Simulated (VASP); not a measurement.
# Bi: convergence, relaxation of the cell

Bi, P-1 (no. 2), 1 atom in the cell. PBE, relaxation of the cell; PAW potentials Bi_d (PBE set). VASP 6.6.1.

Wanted: cell lengths a, b, c within 0.2 %; volume within 0.4 %.

The series start from Relaxations run in a row: 2; Cutoff ENCUT (eV): 350; Force threshold EDIFFG (eV/Å): -0.01; Relaxation method: conjugate gradient, POTIM 0.5; Precision mode: Accurate. Each series keeps the choices made before it, and each single choice may use up half of a tolerance. Times cover all steps of a run.

## Relaxations run in a row

| Relaxations run in a row | Cell lengths a, b, c, largest deviation against the largest value | Volume (Å³/atom) | Time (s) |
|---|---|---|---|
| 1 | 0.11 % | 31.42 | 44 |
| 2 | 0 % | 31.33 | 70 |
| 3 (reference) | 0 % | 31.33 | 63 |

Chosen: 2, the loosest value from which every tighter one stays within half of the tolerance.

## Cutoff ENCUT (eV)

| Cutoff ENCUT (eV) | Cell lengths a, b, c, largest deviation against the largest value | Volume (Å³/atom) | Time (s) |
|---|---|---|---|
| 200 | 6.3 % | 26.3 | 34 |
| 250 | 0.24 % | 31.47 | 34 |
| 300 | 0.33 % | 31.35 | 44 |
| 350 | 0.37 % | 31.33 | 70 |
| 400 | 0.067 % | 31.61 | 54 |
| 450 | 0.046 % | 31.67 | 40 |
| 500 (reference) | 0 % | 31.66 | 79 |

Chosen: 400.

## Force threshold EDIFFG (eV/Å)

| Force threshold EDIFFG (eV/Å) | Cell lengths a, b, c, largest deviation against the largest value | Volume (Å³/atom) | Time (s) |
|---|---|---|---|
| -0.05 | 0.41 % | 31.64 | 26 |
| -0.02 | 0.17 % | 31.61 | 31 |
| -0.01 | 0.0038 % | 31.61 | 54 |
| -0.005 | 0 % | 31.6 | 55 |
| -0.002 (reference) | 0 % | 31.6 | 54 |

Chosen: -0.01.

## Relaxation method

| Relaxation method | Cell lengths a, b, c, largest deviation against the largest value | Volume (Å³/atom) | Time (s) |
|---|---|---|---|
| conjugate gradient, POTIM 0.5 | 0 % | 31.61 | 54 |
| conjugate gradient, POTIM 0.2 | 0.083 % | 31.62 | 37 |
| conjugate gradient, POTIM 1.0 | 0.039 % | 31.63 | 36 |
| quasi-Newton, POTIM 0.5 | 0.047 % | 31.58 | 32 |
| quasi-Newton, POTIM 0.5, at least 5 electronic steps | 0.047 % | 31.58 | 32 |
| velocity quench, POTIM 0.1 | 0.07 % | 31.62 | 48 |

Chosen: quasi-Newton, POTIM 0.5, at least 5 electronic steps, the fastest of those that stay within half of the tolerance.

## Precision mode

| Precision mode | Cell lengths a, b, c, largest deviation against the largest value | Volume (Å³/atom) | Time (s) |
|---|---|---|---|
| Accurate | 0 % | 31.58 | 32 |
| Normal | 0.0084 % | 31.57 | 32 |
| High | 0.045 % | 31.61 | 37 |

Chosen: Accurate; no other choice that stays within half of the tolerance saves 30 % of the time.

## All choices together

| Input | Cell lengths a, b, c, largest deviation against the largest value | Volume (Å³/atom) | Time (s) |
|---|---|---|---|
| EDIFF and PREC left to the program (naive) | no result | no result | 114 |
| chosen settings | 0.096 % | 31.58 | 32 |
| reference settings throughout | 0 % | 31.64 | 105 |

The tolerance is met.

Values of the reference run: Cell lengths a, b, c: 3.451, 3.451, 3.451 Å.

## The input

INCAR.step1:
```
  PREC = Accurate
  ENCUT = 400
  EDIFF = 1E-7
  ISMEAR = 1
  SIGMA = 0.1
  LREAL = False
  LASPH = True
  NELM = 100
  ALGO = Normal
  LWAVE = False
  LCHARG = False
  IBRION = 1
  NSW = 60
  ISIF = 3
  EDIFFG = -0.01
  POTIM = 0.5
  KPAR = 8
  NELMIN = 5
```

INCAR.step3, as INCAR.step1 but for:
```
- IBRION = 1
- NSW = 60
- ISIF = 3
- EDIFFG = -0.01
- POTIM = 0.5
- NELMIN = 5
+ NSW = 0
+ ISIF = 2
```

KPOINTS:
```
k-points
0
Gamma
  10 10 10
```

POSCAR.step1:
```
Bi
1.0
   -2.0370110000      2.0605330000      2.0440890000
    2.0320040000     -2.0356230000      2.0141720000
    2.0253360000      2.0239490000     -2.0191790000
Bi
1
Direct
    0.0000000000      0.0000000000      0.0000000000
```

POSCAR.step3:
```
Bi
1.0
   -1.9863684481      2.0020971449      1.9872173686
    1.9862452134     -2.0007275068      1.9858945071
    1.9858191286      2.0000981872     -1.9860191319
Bi
1
Direct
    0.0000000000      0.0000000000      0.0000000000
```

Commands (each step's output is kept before the next begins):
```
cat potpaw_PBE.64/Bi_d/POTCAR > POTCAR
cp INCAR.step1 INCAR
cp POSCAR.step1 POSCAR
mpirun -np 8 vasp_std > vasp.out
cp CONTCAR POSCAR
mpirun -np 8 vasp_std > vasp.out
cp CONTCAR POSCAR
cp INCAR.step3 INCAR
cp POSCAR.step3 POSCAR
mpirun -np 8 vasp_std > vasp.out
```

Limits: the start was distorted on purpose (volume up by 6 %, random strain), so the space group given is the start's and not the crystal's.

The chosen input took VASP 6.6.1 32 s on 8 cores (Intel Xeon 6975P-C (Granite Rapids)), a shared host.

## An input that fails: cell relaxed at a low cutoff

It runs to its end, but against the unchanged starting input it is off by 5.9 % in the cell lengths a, b, c, 16 % in the volume.

Changes against the starting input:
```
(all steps)
- PREC = Accurate
- ENCUT = 350
+ PREC = Low
+ ENCUT = 200
(POSCAR.step3)
-   -1.9809620297      1.9965504363      1.9820872618
-    1.9808936998     -1.9953696670      1.9810076282
-    1.9805097359      1.9948355311     -1.9810776601
+   -1.8699268126      1.8955183055      1.8752331501
+    1.8679446277     -1.8836930435      1.8615521963
+    1.8639866562      1.8776866989     -1.8635384802
```
